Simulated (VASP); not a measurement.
# A VASP study of CdSe (Cadmoselite) (optB86b-vdW): structure first, properties next, part 6 of 7

What structure and properties does optB86b-vdW give CdSe (Cadmoselite), and how near are they to the measured ones? The start is a cell from a database of measured crystal structures.

VASP 6.6.1, plane waves and PAW; the level of theory is named at each step.

Still holding for the runs below: Spin-orbit coupling is off here; it would split degenerate levels, and it lifts a valence top of Se p states by about 0.1 eV.

So far, gap on the k-mesh (eV): step 2 (full relaxation (optB86b-vdW)) 0.487; step 6 (density of states (optB86b-vdW)) 0.489; step 8 (independent-particle dielectric function (optB86b-vdW)) 0.489; step 10 (a semilocal run for the hybrid's start, PBEsol) 0.467.

**11. Band structure (HSE06)**

This step: HSE06; plane waves and PAW (Cd, Se) (VASP 6.6.1).

HSE06 mixes in a quarter of exact exchange at short range, at far higher cost; in semiconductors this cures much of the gap error, while metals seldom gain.

Input file INCAR:

```
SYSTEM = CdSe
PREC = Accurate
ENCUT = 400
EDIFF = 1E-06
NELM = 100
ISMEAR = 0
SIGMA = 0.05
LREAL = .FALSE.
ALGO = Normal
LHFCALC = .TRUE.
AEXX = 0.25
GGA = PE
HFSCREEN = 0.2
LASPH = .TRUE.
NBANDS = 24
PRECFOCK = Fast
LORBIT = 11
LWAVE = .FALSE.
LCHARG = .FALSE.
KPAR = 4
```

Input file POSCAR:

```
CdSe
1.0
    4.3360081494      0.0000000000      0.0000000000
   -2.1680040747      3.7550932084      0.0000000000
    0.0000000000      0.0000000000      7.0960939201
Cd Se
2 2
Direct
    0.3333333333      0.6666666667      0.0009583298
    0.6666666667      0.3333333333      0.5009583298
    0.3333333333      0.6666666667      0.3758316702
    0.6666666667      0.3333333333      0.8758316702
```

Input file KPOINTS:

```
Automatic mesh
0
Gamma
4 4 2
0 0 0
```

Input file KPOINTS_OPT:

```
Line mode
6
Line-mode
Reciprocal
  0.00000000   0.00000000   0.00000000 GAMMA
  0.50000000   0.00000000   0.00000000 M

  0.50000000   0.00000000   0.00000000 M
  0.33333333   0.33333333   0.00000000 K

  0.33333333   0.33333333   0.00000000 K
  0.00000000   0.00000000   0.00000000 GAMMA

  0.00000000   0.00000000   0.00000000 GAMMA
  0.00000000   0.00000000   0.50000000 A

  0.00000000   0.00000000   0.50000000 A
  0.50000000   0.00000000   0.50000000 L

  0.50000000   0.00000000   0.50000000 L
  0.33333333   0.33333333   0.50000000 H

  0.33333333   0.33333333   0.50000000 H
  0.00000000   0.00000000   0.50000000 A

  0.50000000   0.00000000   0.50000000 L
  0.50000000   0.00000000   0.00000000 M

  0.33333333   0.33333333   0.00000000 K
  0.33333333   0.33333333   0.50000000 H
```

The projector-augmented-wave data sets are Cd and Se (PBE family, release 64).

The WAVECAR or CHGCAR of an earlier step is read.

On the command line:

```sh
mpirun -np 4 vasp_std
```

Log:

```text
[banner, memory and clock lines left out]
running    4 mpi-ranks, on    1 nodes
 distrk:  each k-point on    1 cores,    4 groups
 distr:  one band on    1 cores,    1 groups

 POSCAR found type information on POSCAR CdSe
 POSCAR found :  2 types and       4 ions
 LDA part: xc-table for (Slater+PW92), standard interpolation
 found WAVECAR, reading the header
 POSCAR, INCAR and KPOINTS ok, starting setup
 FFT: planning ... GRIDC
 FFT: planning ... GRID_SOFT
 FFT: planning ... GRID
 reading WAVECAR
 the WAVECAR file was read successfully
 initial charge from wavefunction
 entering main loop
       N       E                     dE             d eps       ncg     rms          rms(c)
DAV:   1    -0.136970198638E+02   -0.13697E+02   -0.14805E+00   384   0.102E+01    0.342E+00
DAV:   2    -0.137007982789E+02   -0.37784E-02   -0.12422E-01   432   0.379E+00    0.193E+00
DAV:   3    -0.136932471761E+02    0.75511E-02   -0.15195E-02   432   0.119E+00    0.118E+00
DAV:   4    -0.136919190599E+02    0.13281E-02   -0.29894E-03   424   0.400E-01    0.719E-01
DAV:   5    -0.136917294839E+02    0.18958E-03   -0.54441E-04   432   0.140E-01    0.430E-01
DAV:   6    -0.136916727080E+02    0.56776E-04   -0.55607E-05   448   0.511E-02    0.252E-01
DAV:   7    -0.136916504130E+02    0.22295E-04   -0.11096E-05   424   0.236E-02    0.144E-01
DAV:   8    -0.136916443774E+02    0.60357E-05   -0.56581E-06   440   0.148E-02    0.816E-02
DAV:   9    -0.136916435744E+02    0.80298E-06   -0.22406E-06   408   0.905E-03
   1 F= -.13691644E+02 E0= -.13691644E+02  d E =-.177100E-12
 Start KPOINTS_OPT (optional k-point list driver)
k-point batch [1-8\54]
       N       E                     dE             ncg
DAV:   1     0.231933238207E+03   -0.41165E+04      384
DAV:   2    -0.183840709165E+04   -0.20703E+04      456
DAV:   3    -0.197292278527E+04   -0.13452E+03      424
DAV:   4    -0.197533216403E+04   -0.24094E+01      464
DAV:   5    -0.197535190548E+04   -0.19741E-01      448
DAV:   6    -0.197535210196E+04   -0.19647E-03      440
DAV:   7    -0.197535210491E+04   -0.29552E-05      408
DAV:   8    -0.197535210499E+04   -0.72897E-07      320
[...]
k-point batch [49-54\54]
       N       E                     dE             ncg
DAV:   1     0.183262127595E+04   -0.58349E+04      288
DAV:   2     0.305329318732E+03   -0.15273E+04      312
DAV:   3     0.212843875985E+03   -0.92485E+02      360
DAV:   4     0.211222087162E+03   -0.16218E+01      352
DAV:   5     0.211210565738E+03   -0.11521E-01      336
DAV:   6     0.211210478438E+03   -0.87300E-04      328
DAV:   7     0.211210477638E+03   -0.80021E-06      248
```

It took 23 min on 4 MPI ranks of AMD EPYC 7R13 (Zen 3), shared host; peak memory 1.1 GiB.

From OUTCAR (step 11):

```text
   k-points           NKPTS =      8   k-points in BZ     NKDIM =     32   number of bands    NBANDS=     24

   NELECT =      36.0000    total number of electrons

  exchange ACFDT corr.  =         0.00000000  see jH, gK, PRB 81, 115126

 E-fermi :   0.3827

 k-point     1 :       0.0000    0.0000    0.0000
  band No.  band energies     occupation
    ...
     14      -0.6370      2.00000
     15      -0.6370      2.00000
     16       0.0872      2.00000
     17       0.1428      2.00000
     18       0.1428      2.00000
     19       1.7096      0.00000
     20       3.3379      0.00000
     21       7.0632      0.00000
     22       7.0632      0.00000
     23       7.3256      0.00000
    ...

 POSITION                                       TOTAL-FORCE (eV/Angst)
 -----------------------------------------------------------------------------------
     -0.00000      2.50340      0.00680         0.000000     -0.000000      0.002730
      2.16800      1.25170      3.55485        -0.000000      0.000000      0.002730
     -0.00000      2.50340      2.66694         0.000000     -0.000000     -0.002730
      2.16800      1.25170      6.21498        -0.000000      0.000000     -0.002730
 -----------------------------------------------------------------------------------
    total drift:                                0.000020      0.000001     -0.000920

  FREE ENERGIE OF THE ION-ELECTRON SYSTEM (eV)
  ---------------------------------------------------
  free  energy   TOTEN  =       -13.6916435744 eV

  energy  without entropy=      -13.6916435744  energy(sigma->0) =      -13.69164357

[... 8 parts as in an earlier step ...]

[... 8 further parts left out ...]
```

The k-mesh is coarse for exact exchange; levels may shift by about 0.1 eV on a finer one.

This step gave:

```yaml
scf_cycles: 9
free_energy_toten: -13.69 eV
fermi_energy: 0.3827 eV
least_gap_on_mesh_and_path: 1.567 eV
least_direct_gap_on_mesh_and_path: 1.567 eV
```

The electronic bands at the labelled points (eV, zero at the valence-band top; v1 is the highest filled band, c1 the lowest empty one):

```csv
point,v4,v3,v2,v1,c1,c2,c3,c4
Γ,-0.78,-0.06,0.00,0.00,1.57,3.20,6.92,6.92
0.40 of the way,-1.68,-1.21,-0.36,-0.27,3.11,4.35,6.18,7.13
M,-2.73,-1.89,-1.35,-0.77,4.19,4.29,5.66,7.21
0.60 of the way,-2.82,-2.24,-1.56,-1.43,5.13,5.36,5.56,7.20
K,-3.12,-1.93,-1.93,-1.73,5.10,5.86,5.86,7.94
0.60 of the way,-2.09,-1.37,-0.46,-0.44,3.44,4.74,6.07,6.75
Γ,-0.78,-0.06,0.00,0.00,1.57,3.20,6.92,6.92
0.40 of the way,-0.71,-0.71,-0.08,-0.08,2.29,3.26,6.86,6.97
A,-0.41,-0.41,-0.41,-0.41,3.32,3.32,6.85,6.86
0.40 of the way,-1.26,-1.26,-0.77,-0.77,4.29,4.29,5.99,5.99
L,-1.40,-1.40,-1.37,-1.37,3.86,3.86,5.84,5.84
0.60 of the way,-2.18,-2.18,-1.19,-1.19,4.53,4.53,6.47,6.47
H,-2.49,-2.49,-1.16,-1.16,4.74,4.74,6.72,6.72
0.40 of the way,-1.65,-1.65,-1.30,-1.30,4.70,4.70,6.20,6.20
A,-0.41,-0.41,-0.41,-0.41,3.32,3.32,6.85,6.86
jump to L,-1.40,-1.40,-1.37,-1.37,3.86,3.86,5.84,5.84
0.40 of the way,-2.06,-1.68,-1.14,-1.03,3.66,4.29,5.99,6.17
M,-2.73,-1.89,-1.35,-0.77,4.19,4.29,5.66,7.21
jump to K,-3.12,-1.93,-1.93,-1.73,5.10,5.86,5.86,7.94
0.40 of the way,-3.01,-1.89,-1.65,-1.65,5.41,5.48,5.48,7.60
H,-2.49,-2.49,-1.16,-1.16,4.74,4.74,6.72,6.72
```

Of the projections kept (Cd, Se), the largest for each band there; the rest of the weight can lie on other orbitals:

```csv
point,v4,v3,v2,v1,c1,c2,c3,c4
Γ,Se 0.82,Se 0.83,Se 0.84,Se 0.84,Cd 0.58,Cd 0.68,Cd 0.76,Cd 0.76
M,Se 0.76,Se 0.82,Se 0.79,Se 0.82,Cd 0.55,Cd 0.70,Se 0.57,Se 0.61
K,Se 0.79,Se 0.78,Se 0.78,Se 0.78,Cd 0.64,Se 0.54,Se 0.54,Se 0.79
Γ,Se 0.82,Se 0.83,Se 0.84,Se 0.84,Cd 0.58,Cd 0.68,Cd 0.76,Cd 0.76
A,Se 0.82,Se 0.82,Se 0.82,Se 0.82,Cd 0.53,Cd 0.53,Se 0.57,Se 0.57
L,Se 0.80,Se 0.80,Se 0.81,Se 0.81,Cd 0.65,Cd 0.65,Cd 0.63,Cd 0.63
```

The electronic bands as a text plot (rows in eV, shown from -8.0 to 5.8 only):

```
    5.5 |      ++++++ ++++                +              +  ++++
    5.0 |         ++++    ++                  ++  ++         + ++
    4.4 |  +++++++      ++           +++    ++  ++  ++   ++++
    3.8 | +  ++             ++      +   ++++          ++ +++
    3.2 |+ ++             ++  ++++++                    +
    2.7 |                        +
    2.1 | +                 ++ ++
    1.5 |+                    +
    0.9 |
    0.4 |
   -0.2 |****             **********                    *
   -0.8 |**  *****      **  ******  ****            ****  ***
   -1.4 | *********** **  ****   *   *****************   **** ***
   -1.9 |  **  **** **  ****                **  **       *******
   -2.5 |    *******  ****        ***         **      ***  **   *
   -3.1 |    **    ***  **           **             **       ***
   -3.7 |      *********         *     *          **       ***
   -4.3 |************ ***********       **********       **** ***
   -4.8 |
   -5.4 |
   -6.0 |
   -6.6 |
   -7.1 |
   -7.7 |
         Γ      M    K        Γ   A       L    H       A|L M|K  H
```

The gap moves by +1.08 eV against optB86b-vdW, which ran on another mesh.

**12. Bands along the symmetry lines (TB-mBJ)**

This step: TB-mBJ; plane waves and PAW (Cd, Se) (VASP 6.6.1).

The mesh alone shows little of the dispersion and can miss band extrema, so KPOINTS_OPT adds a path through the symmetry points after the self-consistent cycle. TB-mBJ is a local potential fitted to gaps: it costs far less than a hybrid but gives no energy.

Input file INCAR:

```
SYSTEM = CdSe
PREC = Accurate
ENCUT = 400
EDIFF = 1E-06
NELM = 150
ISMEAR = 0
SIGMA = 0.05
LREAL = .FALSE.
ALGO = Normal
METAGGA = MBJ
LASPH = .TRUE.
NBANDS = 32
LORBIT = 11
LWAVE = .FALSE.
LCHARG = .FALSE.
KPAR = 4
```

POSCAR is that of step 11.

Input file KPOINTS:

```
Automatic mesh
0
Gamma
6 6 3
0 0 0
```

KPOINTS_OPT, as its differences from that of step 11:

```diff
@@ -1,3 +1,3 @@
 Line mode
-6
+16
 Line-mode
```

On the command line:

```sh
mpirun -np 4 vasp_std
```

Log:

```text
[banner, memory and clock lines left out]
running    4 mpi-ranks, on    1 nodes
 distrk:  each k-point on    1 cores,    4 groups
 distr:  one band on    1 cores,    1 groups

 POSCAR found type information on POSCAR CdSe
 POSCAR found :  2 types and       4 ions
 [... a notice as in an earlier step ...]

 LDA part: xc-table for (None), standard interpolation
 POSCAR, INCAR and KPOINTS ok, starting setup
 FFT: planning ... GRIDC
 FFT: planning ... GRID_SOFT
 FFT: planning ... GRID
 WAVECAR not read
 entering main loop
       N       E                     dE             d eps       ncg     rms          rms(c)
DAV:   1     0.100181421195E+04    0.10018E+04   -0.14440E+04   904   0.819E+02
DAV:   2     0.793044038675E+03   -0.20877E+03   -0.20102E+03  1040   0.244E+02
DAV:   3     0.783683445628E+03   -0.93606E+01   -0.93135E+01  1072   0.519E+01
DAV:   4     0.783630177137E+03   -0.53268E-01   -0.53263E-01   984   0.394E+00
DAV:   5     0.783629803689E+03   -0.37345E-03   -0.37345E-03  1088   0.289E-01    0.128E+01
DAV:   6     0.783628280513E+03   -0.15232E-02   -0.14239E+01  1024   0.317E+01    0.189E+01
DAV:   7     0.784162709762E+03    0.53443E+00   -0.84417E-01   968   0.615E+00    0.169E+01
DAV:   8     0.783689829037E+03   -0.47288E+00   -0.16098E-01  1040   0.231E+00    0.189E+01
DAV:   9     0.781810897124E+03   -0.18789E+01   -0.66709E+00   944   0.148E+01    0.463E+01
DAV:  10     0.784359624038E+03    0.25487E+01   -0.11251E+00   968   0.464E+00    0.425E+01
DAV:  11     0.784648020896E+03    0.28840E+00   -0.42175E+00   936   0.131E+01    0.188E+01
DAV:  12     0.785879829454E+03    0.12318E+01   -0.67570E-01  1056   0.595E+00    0.640E+00
DAV:  13     0.787531835767E+03    0.16520E+01   -0.50082E-01   960   0.433E+00    0.330E+00
DAV:  14     0.787289431251E+03   -0.24240E+00   -0.10712E-01   968   0.197E+00    0.156E+00
DAV:  15     0.787220249277E+03   -0.69182E-01   -0.39953E-02   992   0.858E-01    0.106E+00
DAV:  16     0.787246169223E+03    0.25920E-01   -0.11664E-02  1000   0.376E-01    0.777E-01
DAV:  17     0.787043159961E+03   -0.20301E+00   -0.17690E-02   944   0.102E+00    0.182E+00
DAV:  18     0.787172223824E+03    0.12906E+00   -0.58896E-03   928   0.338E-01    0.135E+00
DAV:  19     0.787238473246E+03    0.66249E-01   -0.49004E-03  1032   0.267E-01    0.125E+00
DAV:  20     0.787279462925E+03    0.40990E-01   -0.95533E-04  1056   0.179E-01    0.132E+00
DAV:  21     0.787369424560E+03    0.89962E-01   -0.25789E-03   976   0.230E-01    0.965E-01
DAV:  22     0.787581459211E+03    0.21203E+00   -0.14134E-02   976   0.463E-01    0.529E-01
DAV:  23     0.787611610090E+03    0.30151E-01   -0.58238E-03  1048   0.430E-01    0.578E-01
DAV:  24     0.787738156487E+03    0.12655E+00   -0.29189E-03   952   0.229E-01    0.356E-01
DAV:  25     0.787847687908E+03    0.10953E+00   -0.70589E-03  1040   0.327E-01    0.220E-01
DAV:  26     0.788029242497E+03    0.18155E+00   -0.88061E-03  1000   0.348E-01    0.210E-01
DAV:  27     0.788061261266E+03    0.32019E-01   -0.33483E-03  1056   0.337E-01    0.901E-02
DAV:  28     0.788027723278E+03   -0.33538E-01   -0.11355E-03   920   0.152E-01    0.164E-01
DAV:  29     0.788021093400E+03   -0.66299E-02   -0.19468E-04  1080   0.765E-02    0.113E-01
DAV:  30     0.788021219688E+03    0.12629E-03   -0.31793E-05   976   0.257E-02    0.104E-01
[...]
DAV:  57     0.788029382696E+03    0.11207E-03   -0.20834E-09   448   0.370E-04    0.146E-03
DAV:  58     0.788029488663E+03    0.10597E-03   -0.13230E-09   448   0.270E-04    0.816E-04
DAV:  59     0.788029575059E+03    0.86396E-04   -0.81950E-10   448   0.161E-04    0.459E-04
DAV:  60     0.788029652913E+03    0.77854E-04   -0.72967E-10   448   0.118E-04    0.226E-04
DAV:  61     0.788029706035E+03    0.53122E-04   -0.45787E-10   448   0.926E-05    0.111E-04
DAV:  62     0.788029742215E+03    0.36180E-04   -0.15792E-10   448   0.545E-05    0.379E-05
DAV:  63     0.788029770243E+03    0.28028E-04   -0.13019E-10   448   0.483E-05    0.263E-05
DAV:  64     0.788029786948E+03    0.16706E-04   -0.70103E-11   448   0.406E-05    0.332E-05
DAV:  65     0.788029794546E+03    0.75975E-05   -0.28844E-11   448   0.304E-05    0.192E-05
DAV:  66     0.788029798686E+03    0.41404E-05   -0.14549E-11   448   0.211E-05    0.109E-05
DAV:  67     0.788029796280E+03   -0.24064E-05   -0.50961E-12   448   0.141E-05    0.532E-06
DAV:  68     0.788029795470E+03   -0.81044E-06   -0.20015E-12   448   0.628E-06
   1 F= 0.78802980E+03 E0= 0.78802980E+03  d E =-.135991E-15
 Start KPOINTS_OPT (optional k-point list driver)
k-point batch [1-14\144]
       N       E                     dE             ncg
DAV:   1     0.585926731786E+03   -0.43589E+04      912
DAV:   2    -0.237573774459E+04   -0.29617E+04     1024
DAV:   3    -0.251002779728E+04   -0.13429E+03     1120
DAV:   4    -0.251086677927E+04   -0.83898E+00      936
DAV:   5    -0.251087460638E+04   -0.78271E-02     1112
DAV:   6    -0.251087475180E+04   -0.14543E-03      936
DAV:   7    -0.251087475520E+04   -0.33969E-05     1096
DAV:   8    -0.251087475529E+04   -0.92477E-07      656
[...]
k-point batch [141-144\144]
       N       E                     dE             ncg
DAV:   1     0.995706779661E+04   -0.38666E+04      256
DAV:   2     0.911337435654E+04   -0.84369E+03      296
DAV:   3     0.907660936946E+04   -0.36765E+02      312
DAV:   4     0.907639526109E+04   -0.21411E+00      288
DAV:   5     0.907639330601E+04   -0.19551E-02      312
DAV:   6     0.907639327149E+04   -0.34522E-04      288
DAV:   7     0.907639327071E+04   -0.77839E-06      304
```

It took 4.4 min on 4 MPI ranks; peak memory 0.84 GiB.

(Part 6 of 7 ends here.)

[Lines on the potential files, build, host, timing and source positions are cut from VASP's logs without a mark.]

[Logs are printed without paths, hosts, clocks, repeated set-up lines and the standing remarks that a program may print on its own settings, such as how far it seeks lower states.]

[Hosts, paths, dates, database ids (printed as entryN), source tags and the programs' standing remarks are cut or masked in the printed files.]

[A measured line is paired with the nearest computed mode of its activity, which favours agreement.]

[In band tables of VASP the shares of atoms and orbitals are scaled to a sum of 1 inside the atoms' spheres.]
